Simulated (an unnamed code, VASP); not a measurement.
# Cross-check of TaN between VASP and the unnamed code, part 2 of 2

Aim: how closely do two programs agree when they are given the same cell, functional and k mesh? The structure shown is the end of the unnamed-code relaxation below.

VASP 6.6.1 and the unnamed code.

So far. Step 3 (VASP: single point, PBEsol, pair 1): The run ends at a pressure of -10.01 GPa.

**6. VASP: single point, PBEsol, pair 2**

Level of this step: PBEsol; plane waves and PAW (N, Ta_pv) (VASP).

The same cell, functional, mesh and smearing now go to VASP, with its own data sets.

Input file INCAR:

```
SYSTEM = TaN
PREC = Accurate
ENCUT = 600
EDIFF = 1E-06
NELM = 120
ISMEAR = 1
SIGMA = 0.2
LREAL = .FALSE.
ALGO = Normal
GGA = PS
NBANDS = 30
LASPH = .TRUE.
LORBIT = 11
LWAVE = .FALSE.
LCHARG = .FALSE.
ISIF = 2
GGA_COMPAT = .FALSE.
KPAR = 2
```

Input file POSCAR:

```
TaN
1.0
    5.3344737913      0.0000000000      0.0000000000
   -2.6672368956      4.6197898191      0.0000000000
    0.0000000000      0.0000000000      2.9288261413
N Ta
3 3
Direct
    0.5000000000      0.0000000000      0.0000000000
    0.5000000000      0.5000000000      0.0000000000
    0.0000000000      0.5000000000      0.0000000000
    0.0000000000      0.0000000000      0.0000000000
    0.3333333333      0.6666666667      0.5000000000
    0.6666666667      0.3333333333      0.5000000000
```

Input file KPOINTS:

```
Automatic mesh
0
Gamma
9 9 12
0 0 0
```

The projector-augmented-wave data sets are N and Ta_pv (PBE family, release 64).

Started as:

```
> mpirun -np 2 vasp_std
```

Numbers of over 12 decimals in the logs are rounded to 6 here.

What it wrote:

```text
[banner, memory and clock lines left out]
running    2 mpi-ranks, on    1 nodes
[...]
[... a notice as in an earlier step ...]

 LDA part: xc-table for (Slater+PW92), standard interpolation
 POSCAR, INCAR and KPOINTS ok, starting setup
[...]
entering main loop
       N       E                     dE             d eps       ncg     rms          rms(c)
DAV:   1     0.472711549948E+03    0.47271E+03   -0.28587E+04  5040   0.185E+03
DAV:   2    -0.457183616569E+02   -0.51843E+03   -0.50069E+03  5858   0.506E+02
DAV:   3    -0.778303776262E+02   -0.32112E+02   -0.31376E+02  6292   0.118E+02
DAV:   4    -0.785805666318E+02   -0.75019E+00   -0.74005E+00  6312   0.170E+01
[...]
DAV:  12    -0.685347159056E+02    0.52313E-04   -0.37098E-04  6508   0.123E-01    0.213E-02
DAV:  13    -0.685347159282E+02   -0.22655E-07   -0.25492E-05  6724   0.284E-02    0.652E-03
DAV:  14    -0.685347158956E+02    0.32562E-07   -0.18482E-06  4554   0.929E-03
   1 F= -.68534716E+02 E0= -.68536532E+02  d E =0.544771E-02
```

From OUTCAR (step 6):

```text
  Total       -6.6725420     -6.6725420     -6.5379106     -0.0000000      0.0000000     -0.0000000
  in kB     -148.1134525   -148.1134525   -145.1249762     -0.0000000      0.0000000     -0.0000000
  external PRESSURE =    -147.1172937 kB  Pullay stress =       0.0000000 kB

 POSITION                                       TOTAL-FORCE (eV/Angst)
 -----------------------------------------------------------------------------------
      2.66724      0.00000      0.00000         0.000000      0.000000      0.000000
      1.33362      2.30989      0.00000         0.000000      0.000000      0.000000
     -1.33362      2.30989      0.00000         0.000000      0.000000      0.000000
      0.00000      0.00000      0.00000         0.000000      0.000000      0.000000
     -0.00000      3.07986      1.46441         0.000000      0.000000      0.000000
      2.66724      1.53993      1.46441        -0.000000      0.000000      0.000000
 -----------------------------------------------------------------------------------
    total drift:                               -0.000000      0.000000      0.000000

  FREE ENERGIE OF THE ION-ELECTRON SYSTEM (eV)
  ---------------------------------------------------
  free  energy   TOTEN  =       -68.5347158956 eV

  energy  without entropy=      -68.5401636046  energy(sigma->0) =      -68.53653180

[... 1 part as in an earlier step ...]

[... 2 further parts left out ...]
[key lines of the parts left out:]
E-fermi :   7.4427
```

The run ends at a pressure of -14.71 GPa.

**7. Side by side**

What differs besides the data sets and the points named for the pairs above, as far as they apply: the data sets hold 54 valence electrons in the unnamed code (on its PAW soft_1 files) and 48 in VASP. Total energies have different zeros and are not compared.

The two programs side by side:

```
      quantity  unnamed   VASP  difference
pressure (GPa)  -15.44  -14.71       -0.73
```

**8. The unnamed code: relaxation, PBEsol**

This run makes the geometry at which the two programs are then compared. The cell compared in this pair holds 67.41 Å³, against 72.18 Å³ for the pair before.

The structure compared here is the end of the unnamed-code relaxation.

Input file input.yaml:

```yaml
crystal:
  lattice:
    - [5.1346902139, 0.0, 0.0]
    - [-2.567345107, 4.4467721658, 0.0]
    - [0.0, 0.0, 2.9524163335]
  atoms:
    - { symbol: "N", position: [0.5, 0.0, 0.0] }
    - { symbol: "N", position: [0.5, 0.5, 0.0] }
    - { symbol: "N", position: [0.0, 0.5, 0.0] }
    - { symbol: Ta, position: [0.0, 0.0, 0.0] }
    - { symbol: Ta, position: [0.3333333333, 0.6666666667, 0.5] }
    - { symbol: Ta, position: [0.6666666667, 0.3333333333, 0.5] }
kpoints:
  mp_grid: { grid: [9, 9, 12] }
hamiltonian:
  xc: pbesol
  pseudopotentials: { kind: paw, paw: { folder: soft_1 }, xc_functional: pbe }
scf:
  occupations: { method: methfessel_paxton, width: 0.2 }
output:
  forces: true
  stress: true
  eigenvalues: true
relax:
  adjacent_minimum: "off"
  f_tol: 0.001
  max_steps: 60
  cell: { stress_tol: 0.01, fix: [volume] }
```

Started as:

```
> dft run input.yaml --threads 8 --pin off --max-ram 16384MiB --backend cpu --events-out ev --progress --plain --runs-dir out
```

What it wrote:

```text
[...]
Crystal: 6 atoms, lattice volume = 67.412 Å³
Basis set: ecut = 420 eV, 1287 PW (Γ), exchange–correlation on 72×72×40 points (8 copies of the dense FFT grid, shifted against one another)
Bands: 33, of which v1, the nominal top of the filled ones, is band 27 counted from 1 (26 counted from 0)
Symmetry: 24 space group operations
[...]
k-points: 84 of 972
[...]
cell:  # Å, volume = 67.4119 Å³
    - [5.182274, 2.9135091459247076e-11, 0]
    - [-2.591137, 4.487981, 0]
    - [0, 0, 2.898447]
  atoms:
    - { symbol: N, position: [0.500000, 0, 0] }
    - { symbol: N, position: [0.500000, 0.500000, 0] }
    - { symbol: N, position: [0, 0.500000, 0] }
    - { symbol: Ta, position: [0, 0, 0] }
    - { symbol: Ta, position: [0.333333, 0.666667, 0.500000] }
    - { symbol: Ta, position: [0.666667, 0.333333, 0.500000] }
[key lines of the parts left out:]
SCF converged after 4 iterations
Free energy (F): -30563.026552 eV
Fermi energy:    19.537787 eV
P = ⅓ Tr σ = 3.0620 GPa (30.620 kbar)
```

It took 23 s on 8 threads of Arm Neoverse N1, shared host; peak memory 0.54 GiB.

**9. VASP: single point, PBEsol, pair 3**

The same cell, functional, mesh and smearing now go to VASP, with its own data sets.

INCAR is that of step 6.

Changes to POSCAR since step 6:

```diff
@@ -2,5 +2,5 @@
 1.0
-    5.3344737913      0.0000000000      0.0000000000
-   -2.6672368956      4.6197898191      0.0000000000
-    0.0000000000      0.0000000000      2.9288261413
+    5.1822740328      0.0000000000      0.0000000000
+   -2.5911370164      4.4879809618      0.0000000000
+    0.0000000000      0.0000000000      2.8984468738
 N Ta
```

KPOINTS is that of step 6.

Started as:

```
> mpirun -np 2 vasp_std
```

What it wrote:

```text
[... set-up lines as in an earlier step ...]
 entering main loop
       N       E                     dE             d eps       ncg     rms          rms(c)
DAV:   1     0.478538510466E+03    0.47854E+03   -0.28657E+04  5040   0.187E+03
DAV:   2    -0.442041305379E+02   -0.52274E+03   -0.50454E+03  5696   0.516E+02
DAV:   3    -0.779023713317E+02   -0.33698E+02   -0.32949E+02  6320   0.123E+02
DAV:   4    -0.786672160273E+02   -0.76484E+00   -0.75415E+00  6252   0.174E+01
[...]
DAV:  12    -0.687047771499E+02    0.23961E-04   -0.24290E-04  6416   0.109E-01    0.180E-02
DAV:  13    -0.687047770451E+02    0.10484E-06   -0.12924E-05  6464   0.227E-02    0.577E-03
DAV:  14    -0.687047770788E+02   -0.33726E-07   -0.12554E-06  4052   0.850E-03
   1 F= -.68704777E+02 E0= -.68706070E+02  d E =0.387927E-02
```

OUTCAR, selected parts (step 9):

```text
  Total        1.6725362      1.6725362      1.8416926      0.0000000      0.0000000      0.0000000
  in kB       39.7511204     39.7511204     43.7714579      0.0000000      0.0000000      0.0000000
  external PRESSURE =      41.0912329 kB  Pullay stress =       0.0000000 kB

 POSITION                                       TOTAL-FORCE (eV/Angst)
 -----------------------------------------------------------------------------------
      2.59114      0.00000      0.00000         0.000000      0.000000      0.000000
      1.29557      2.24399      0.00000         0.000000      0.000000      0.000000
     -1.29557      2.24399      0.00000         0.000000      0.000000      0.000000
      0.00000      0.00000      0.00000         0.000000      0.000000      0.000000
     -0.00000      2.99199      1.44922        -0.000000      0.000000      0.000000
      2.59114      1.49599      1.44922         0.000000     -0.000000     -0.000000
 -----------------------------------------------------------------------------------
    total drift:                                0.000000      0.000000     -0.000000

  FREE ENERGIE OF THE ION-ELECTRON SYSTEM (eV)
  ---------------------------------------------------
  free  energy   TOTEN  =       -68.7047770788 eV

  energy  without entropy=      -68.7086563439  energy(sigma->0) =      -68.70607017

[... 1 part as in an earlier step ...]

[... 2 further parts left out ...]
[key lines of the parts left out:]
E-fermi :   8.1507
```

The run ends at a pressure of 4.11 GPa.

**10. Differences**

What differs besides the data sets and the points named for the pairs above, as far as they apply: the data sets hold 54 valence electrons in the unnamed code (on its PAW soft_1 files) and 48 in VASP. Total energies have different zeros and are not compared.

Both answers:

```
      quantity  unnamed  VASP  difference
pressure (GPa)    3.06  4.11       -1.05
```

**11. Other set-ups**

Further runs change the set-up of one program: the unnamed code's method, potentials or start, or VASP's data sets, cutoff or form of LDA. The table gives that difference for each run.

```
                                   run  pressure (GPa)
                              as above            -1.0
VASP with the data sets N and Ta_sv_GW           -0.30
```

**12. Outcome**

| Quantity | Value |
| --- | --- |
| difference in pressure (single point, PBEsol, pair 1) | -0.81 GPa |
| difference in pressure (single point, PBEsol, pair 2) | -0.73 GPa |
| difference in pressure (single point, PBEsol, pair 3) | -1.0 GPa |

**Reading.** The difference in pressure is -1.0 GPa (single point, PBEsol, pair 3), at about the 1 GPa picked in this series as the mark of a large difference. The data sets hold unlike numbers of valence electrons (54 in the unnamed code and 48 in VASP), so part of the differences may come from the potentials. Single point, PBEsol, pair 3, VASP with the data sets N and Ta_sv_GW: the difference in pressure goes from -1.0 to -0.30 GPa. Such differences can come from data sets, numerical settings and the points named under the comparisons, not from the functional's error against experiment.

[Lines on the potential files, build, host, timing and source positions are cut from VASP's logs without a mark.]

[Logs are printed without paths, hosts, clocks, repeated set-up lines and the standing remarks that a program may print on its own settings, such as how far it seeks lower states.]

[Hosts, paths, dates, database ids (printed as entryN), source tags and the programs' standing remarks are cut or masked in the printed files.]

[VASP runs that did not converge can be left out without a line of their own.]
